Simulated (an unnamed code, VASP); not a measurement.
## ZrO2 in two plane-wave programs

Wanted: the spread between two codes on one cell, functional and k mesh. The cell is a member of a volume series, scaled by 1.04 from a relaxed one, so a pressure remains.

Program: the unnamed code. Level of theory: plane waves, with VASP 6.6.1 beside it; zone-centre phonons at LDA. Results are calculated unless marked as measured.

## (1) The starting structure

It takes space group Fm-3m (No. 225, cubic). Conventional cell: a = 5.097 Å, b = 5.097 Å, c = 5.097 Å, α = 90.00°, β = 90.00°, γ = 90.00°. Nearest to Zr lie 8 O at 2.21 Å. O has 4 Zr at 2.21 Å nearest. Farther neighbours and most contacts between anions are not listed.

As a file:

```
Zr O
1.0
     0.00000    2.54857    2.54857
     2.54857    0.00000    2.54857
     2.54857    2.54857    0.00000
Zr O
1 2
Direct
  0.00000 0.00000 0.00000
  0.25000 0.25000 0.25000
  0.75000 0.75000 0.75000
```

## (2) VASP: zone-centre phonons, LDA, volume scaled by 1.04

Second derivatives magnify differences that forces hide, and they need a tight electronic threshold.

Lines of VASP's logs that name or quote its potential files are left out.

Input file INCAR:

```
SYSTEM = ZrO2
PREC = Accurate
ENCUT = 560
EDIFF = 1E-08
NELM = 100
ISMEAR = 0
SIGMA = 0.03
LREAL = .FALSE.
ALGO = Normal
GGA = CA
NBANDS = 18
LASPH = .TRUE.
LORBIT = 11
LWAVE = .FALSE.
LCHARG = .FALSE.
KPAR = 4
IBRION = 8
LEPSILON = .TRUE.
LPEAD = .TRUE.
ISIF = 2
```

Input file POSCAR:

```
ZrO2
1.0
    0.0000000000      2.5485663917      2.5485663917
    2.5485663917      0.0000000000      2.5485663917
    2.5485663917      2.5485663917      0.0000000000
Zr O
1 2
Direct
    0.0000000000      0.0000000000      0.0000000000
    0.2500000000      0.2500000000      0.2500000000
    0.7500000000      0.7500000000      0.7500000000
```

Input file KPOINTS:

```
Automatic mesh
0
Gamma
14 14 14
0 0 0
```

Potentials, in the order of the species: Zr_sv and O (LDA family, release 64).

Started as:

```
mpirun -np 4 vasp_std
```

Numbers of over 12 decimals in the logs are rounded to 6 here.

Log:

```text
[banner, memory and clock lines left out]
running    4 mpi-ranks, on    1 nodes
 distrk:  each k-point on    1 cores,    4 groups
 distr:  one band on    1 cores,    1 groups

 POSCAR found type information on POSCAR ZrO
 POSCAR found :  2 types and       3 ions
 LDA part: xc-table for (Slater(with rela. corr.)+CA(PZ))
 , standard interpolation
 POSCAR, INCAR and KPOINTS ok, starting setup
 FFT: planning ... GRIDC
 FFT: planning ... GRID_SOFT
 FFT: planning ... GRID
 WAVECAR not read
 entering main loop
       N       E                     dE             d eps       ncg     rms          rms(c)
DAV:   1     0.191837769701E+03    0.19184E+03   -0.15022E+04  3744   0.145E+03
DAV:   2    -0.281211477978E+02   -0.21996E+03   -0.21465E+03  4646   0.370E+02
DAV:   3    -0.372756005545E+02   -0.91545E+01   -0.91170E+01  4966   0.731E+01
DAV:   4    -0.375360402584E+02   -0.26044E+00   -0.26023E+00  5300   0.958E+00
DAV:   5    -0.375406194665E+02   -0.45792E-02   -0.45789E-02  4654   0.121E+00    0.243E+01
DAV:   6    -0.315251341438E+02    0.60155E+01   -0.25412E+01  3878   0.408E+01    0.885E+00
DAV:   7    -0.314044782809E+02    0.12066E+00   -0.14226E+00  5024   0.871E+00    0.690E+00
DAV:   8    -0.313343760970E+02    0.70102E-01   -0.24727E-01  3860   0.457E+00    0.855E-01
DAV:   9    -0.313315632072E+02    0.28129E-02   -0.24434E-02  4606   0.120E+00    0.474E-01
DAV:  10    -0.313315803186E+02   -0.17111E-04   -0.39571E-03  3950   0.633E-01    0.219E-01
DAV:  11    -0.313315301474E+02    0.50171E-04   -0.10244E-03  3770   0.307E-01    0.107E-01
DAV:  12    -0.313314821170E+02    0.48030E-04   -0.18608E-04  3890   0.120E-01    0.782E-03
DAV:  13    -0.313314817544E+02    0.36261E-06   -0.32384E-06  4468   0.173E-02    0.320E-03
DAV:  14    -0.313314816891E+02    0.65246E-07   -0.50102E-07  4864   0.507E-03    0.397E-03
DAV:  15    -0.313314816660E+02    0.23090E-07   -0.72792E-08  4194   0.244E-03    0.504E-04
DAV:  16    -0.313314816658E+02    0.22692E-09   -0.38644E-09  1928   0.509E-04
   1 F= -.31331482E+02 E0= -.31331482E+02  d E =-.674156E-27
 Linear response reoptimize wavefunctions to high precision
DAV:   1    -0.313314816659E+02   -0.50022E-10   -0.30899E-09  3754   0.383E-04
DAV:   2    -0.313314816659E+02   -0.25466E-10   -0.10555E-10  1890   0.708E-05
 Linear response to external field (no local field effect), progress :
  Direction:   1
       N       E                     dE             d eps       ncg     rms          rms(c)
RMM:   1    -0.449595328323E+00   -0.44960E+00   -0.19120E+00  4863   0.400E+00
RMM:   2    -0.470517641892E+00   -0.20922E-01   -0.41201E-02  4873   0.904E-01
RMM:   3    -0.474311244026E+00   -0.37936E-02   -0.19523E-02  5481   0.360E-01
RMM:   4    -0.474832096554E+00   -0.52085E-03   -0.33603E-03  5615   0.143E-01
RMM:   5    -0.474931179904E+00   -0.99083E-04   -0.67794E-04  5504   0.582E-02
RMM:   6    -0.474950175764E+00   -0.18996E-04   -0.19177E-04  5320   0.264E-02
RMM:   7    -0.474954407923E+00   -0.42322E-05   -0.12363E-04  5213   0.123E-02
RMM:   8    -0.474955948249E+00   -0.15403E-05   -0.17816E-04  5199   0.621E-03
RMM:   9    -0.474956402846E+00   -0.45460E-06   -0.99781E-05  5176   0.326E-03
RMM:  10    -0.474956603047E+00   -0.20020E-06   -0.62181E-05  5027   0.180E-03
RMM:  11    -0.474956674844E+00   -0.71797E-07   -0.36111E-05  4604   0.996E-04
RMM:  12    -0.474956704380E+00   -0.29536E-07   -0.22341E-05  3846   0.588E-04
RMM:  13    -0.474956716824E+00   -0.12444E-07   -0.14021E-05  3377   0.353E-04
RMM:  14    -0.474956721841E+00   -0.50167E-08   -0.85581E-06  2779   0.227E-04
RMM:  15    -0.474956723908E+00   -0.20670E-08   -0.56337E-06  2236   0.151E-04
RMM:  16    -0.474956724813E+00   -0.90493E-09   -0.33663E-06  1926   0.113E-04
RMM:  17    -0.474956725168E+00   -0.35536E-09   -0.22117E-06  1590   0.873E-05
RMM:  18    -0.474956725341E+00   -0.17325E-09   -0.12904E-06  1236   0.730E-05
RMM:  19    -0.474956725440E+00   -0.98959E-10   -0.85816E-07   987   0.635E-05
RMM:  20    -0.474956724877E+00    0.56360E-09   -0.50539E-07   831   0.582E-05
RMM:  21    -0.474956724912E+00   -0.35552E-10   -0.34005E-07   767   0.548E-05
RMM:  22    -0.474956724905E+00    0.75340E-11   -0.19477E-07   708   0.529E-05
RMM:  23    -0.474956724908E+00   -0.30654E-11   -0.12818E-07   636   0.515E-05
RMM:  24    -0.474956724897E+00    0.11131E-10   -0.70881E-08   555   0.506E-05
 change of polarisation eV/A/(eV/A) component  1 :     0.950    -0.000    -0.027
 dielectric tensor                  component  1 :     6.192    -0.001    -0.148
 Linear response to external field (no local field effect), progress :
  Direction:   2
       N       E                     dE             d eps       ncg     rms          rms(c)
RMM:   1    -0.398300200719E+00   -0.39830E+00   -0.16416E+00  4828   0.390E+00
RMM:   2    -0.415215150347E+00   -0.16915E-01   -0.33214E-02  4831   0.864E-01
RMM:   3    -0.418257792148E+00   -0.30426E-02   -0.16029E-02  5464   0.333E-01
[...]
RMM:  10    -0.464006991917E+00   -0.17886E-04   -0.73070E-05 21709   0.499E-03    0.509E-04
RMM:  11    -0.464010655744E+00   -0.36638E-05   -0.40781E-05 21390   0.233E-03    0.277E-04
RMM:  12    -0.464012095205E+00   -0.14395E-05   -0.26766E-05 21417   0.124E-03    0.651E-05
RMM:  13    -0.464012559986E+00   -0.46478E-06   -0.15377E-05 20891   0.643E-04    0.241E-05
[...]
RMM:  15    -0.464002739299E+00   -0.39746E-07   -0.52213E-06 15336   0.208E-04    0.127E-05
RMM:  16    -0.464002856860E+00   -0.11756E-06   -0.33005E-06 13493   0.130E-04    0.199E-06
 change of polarisation eV/A/(eV/A) component  2 :     0.003     0.890    -0.003
 dielectric tensor                  component  2 :     0.017     5.863    -0.016
 Linear response to external field, progress :
  Direction:   3
       N       E                     dE             d eps       ncg     rms          rms(c)
RMM:   1    -0.443234572774E+00   -0.44323E+00   -0.18956E+00 11125   0.397E+00
RMM:   2    -0.460081692961E+00   -0.16847E-01   -0.36021E-02 11120   0.873E-01    0.979E-01
RMM:   3    -0.452188631261E+00    0.78931E-02   -0.18907E-02 14228   0.803E-01    0.541E-01
RMM:   4    -0.460049122350E+00   -0.78605E-02   -0.10107E-02 17032   0.764E-01    0.118E-01
RMM:   5    -0.463240102430E+00   -0.31910E-02   -0.28124E-03 18252   0.254E-01    0.281E-02
RMM:   6    -0.463768597946E+00   -0.52850E-03   -0.71718E-04 20259   0.104E-01    0.165E-02
RMM:   7    -0.464006502985E+00   -0.23791E-03   -0.29351E-04 20125   0.459E-02    0.549E-03
RMM:   8    -0.463955166300E+00    0.51337E-04   -0.20351E-04 20550   0.205E-02    0.399E-03
RMM:   9    -0.463980590000E+00   -0.25424E-04   -0.11972E-04 21254   0.102E-02    0.185E-03
RMM:  10    -0.463995530734E+00   -0.14941E-04   -0.79207E-05 21842   0.492E-03    0.779E-04
RMM:  11    -0.464002438421E+00   -0.69077E-05   -0.48040E-05 21123   0.246E-03    0.199E-04
RMM:  12    -0.464003582933E+00   -0.11445E-05   -0.31105E-05 21660   0.131E-03    0.281E-05
RMM:  13    -0.464003706478E+00   -0.12355E-06   -0.19533E-05 20061   0.665E-04    0.412E-05
RMM:  14    -0.464004070556E+00   -0.36408E-06   -0.12497E-05 18982   0.368E-04    0.181E-05
RMM:  15    -0.464004100209E+00   -0.29653E-07   -0.79538E-06 15343   0.208E-04    0.110E-05
RMM:  16    -0.464004235413E+00   -0.13520E-06   -0.51241E-06 13521   0.129E-04    0.305E-06
 change of polarisation eV/A/(eV/A) component  3 :    -0.001     0.004     0.890
 dielectric tensor                  component  3 :    -0.005     0.022     5.863
 Linear response DOF=           2
 Linear response progress:
  Degree of freedom:   1/  2
       N       E                     dE             d eps       ncg     rms          rms(c)
RMM:   1    -0.709860280091E+00   -0.70986E+00    0.18270E+00 10897   0.121E+01
RMM:   2    -0.668985146571E+00    0.40875E-01   -0.99328E-02 13625   0.218E+00    0.198E-01
RMM:   3    -0.670624838476E+00   -0.16397E-02   -0.29981E-02 15923   0.644E-01    0.747E-02
RMM:   4    -0.672250585363E+00   -0.16257E-02   -0.89996E-03 20612   0.273E-01    0.456E-02
RMM:   5    -0.672566572390E+00   -0.31599E-03   -0.61022E-04 20494   0.950E-02    0.145E-02
RMM:   6    -0.672546326280E+00    0.20246E-04   -0.12314E-04 21152   0.419E-02    0.243E-03
RMM:   7    -0.672530230255E+00    0.16096E-04   -0.23026E-05 21679   0.189E-02    0.177E-03
RMM:   8    -0.672529837283E+00    0.39297E-06   -0.15124E-05 21495   0.934E-03    0.138E-03
RMM:   9    -0.672530638443E+00   -0.80116E-06   -0.14458E-05 21123   0.522E-03    0.513E-04
RMM:  10    -0.672530768303E+00   -0.12986E-06   -0.10212E-05 21757   0.305E-03    0.866E-05
RMM:  11    -0.672530452254E+00    0.31605E-06   -0.82149E-06 22995   0.187E-03    0.157E-04
RMM:  12    -0.672530795810E+00   -0.34356E-06   -0.59401E-06 22556   0.115E-03    0.156E-04
RMM:  13    -0.672529687666E+00    0.11081E-05   -0.51152E-06 21442   0.807E-04    0.166E-04
RMM:  14    -0.672531357622E+00   -0.16700E-05   -0.38301E-06 20901   0.633E-04    0.730E-05
[...]
RMM:  30    -0.672535241407E+00   -0.15046E-07   -0.22790E-07 13368   0.136E-05    0.353E-06
RMM:  31    -0.672535246978E+00   -0.55714E-08   -0.21341E-07 11161   0.113E-05    0.377E-06
RMM:  32    -0.672535237543E+00    0.94350E-08   -0.17406E-07 10367   0.960E-06    0.441E-06
RMM:  33    -0.672535249733E+00   -0.12190E-07   -0.16272E-07 10781   0.839E-06    0.428E-06
RMM:  34    -0.672535278065E+00   -0.28332E-07   -0.13477E-07 16071   0.813E-06    0.335E-06
RMM:  35    -0.672535282620E+00   -0.45547E-08   -0.12446E-07 10793   0.635E-06    0.338E-06
RMM:  36    -0.672535289842E+00   -0.72220E-08   -0.10431E-07 10984   0.575E-06    0.320E-06
RMM:  37    -0.672535285571E+00    0.42713E-08   -0.96077E-08  9623   0.501E-06    0.348E-06
 first order change of Fermi-energy   0.44830E-03
 force on displaced ion       1 direction 1 :  -4.242   0.000   0.000
 Born effective charge ion    1 direction 1 :   5.732   0.000   0.000
 Linear response progress:
  Degree of freedom:   2/  2
       N       E                     dE             d eps       ncg     rms          rms(c)
RMM:   1    -0.371116454159E+00   -0.37112E+00    0.16549E-01 34614   0.351E+00
RMM:   2    -0.357772149934E+00    0.13344E-01   -0.11360E-02 28421   0.684E-01    0.196E-01
RMM:   3    -0.359151159972E+00   -0.13790E-02   -0.22363E-03 30992   0.249E-01    0.105E-01
RMM:   4    -0.360915224697E+00   -0.17641E-02   -0.84050E-04 30362   0.171E-01    0.215E-02
RMM:   5    -0.361010778479E+00   -0.95554E-04   -0.31667E-04 36281   0.613E-02    0.625E-03
RMM:   6    -0.361043536010E+00   -0.32758E-04   -0.41820E-05 37777   0.227E-02    0.397E-03
RMM:   7    -0.361026075489E+00    0.17461E-04   -0.85677E-06 36772   0.105E-02    0.115E-03
RMM:   8    -0.361038317317E+00   -0.12242E-04   -0.21126E-06 37741   0.484E-03    0.581E-04
RMM:   9    -0.361043181426E+00   -0.48641E-05    0.43935E-08 39072   0.240E-03    0.188E-04
RMM:  10    -0.361042622182E+00    0.55924E-06   -0.92956E-07 39836   0.115E-03    0.623E-05
RMM:  11    -0.361042231502E+00    0.39068E-06   -0.25365E-07 40412   0.575E-04    0.377E-05
RMM:  12    -0.361042437149E+00   -0.20565E-06   -0.60848E-07 39540   0.291E-04    0.120E-05
RMM:  13    -0.361042497740E+00   -0.60591E-07    0.14700E-08 41182   0.153E-04    0.703E-06
RMM:  14    -0.361042497429E+00    0.31124E-09   -0.14947E-07 39961   0.817E-05    0.502E-06
RMM:  15    -0.361042511053E+00   -0.13624E-07   -0.30445E-08 39573   0.449E-05    0.229E-06
RMM:  16    -0.361042524533E+00   -0.13480E-07   -0.46315E-08 38728   0.263E-05    0.299E-07
RMM:  17    -0.361042524924E+00   -0.39133E-09   -0.38676E-09 37678   0.156E-05    0.624E-07
 first order change of Fermi-energy   0.40319E-03
 force on displaced ion       2 direction 1 :  -9.852  -0.000  -0.000
 Born effective charge ion    2 direction 1 :  -2.866   0.000   0.000
 Born effective charges drift removed
 Linear response finished
```

Hardware: 4 MPI ranks of Intel Xeon 6975P-C (Granite Rapids), shared host.

[end of part 1 of 2]

[Lines on the potential files, build, host, timing and source positions are cut from VASP's logs without a mark.]

[Logs are printed without paths, hosts, clocks, repeated set-up lines and the standing remarks that a program may print on its own settings, such as how far it seeks lower states.]

[Hosts, paths, dates, database ids (printed as entryN), source tags and the programs' standing remarks are cut or masked in the printed files.]
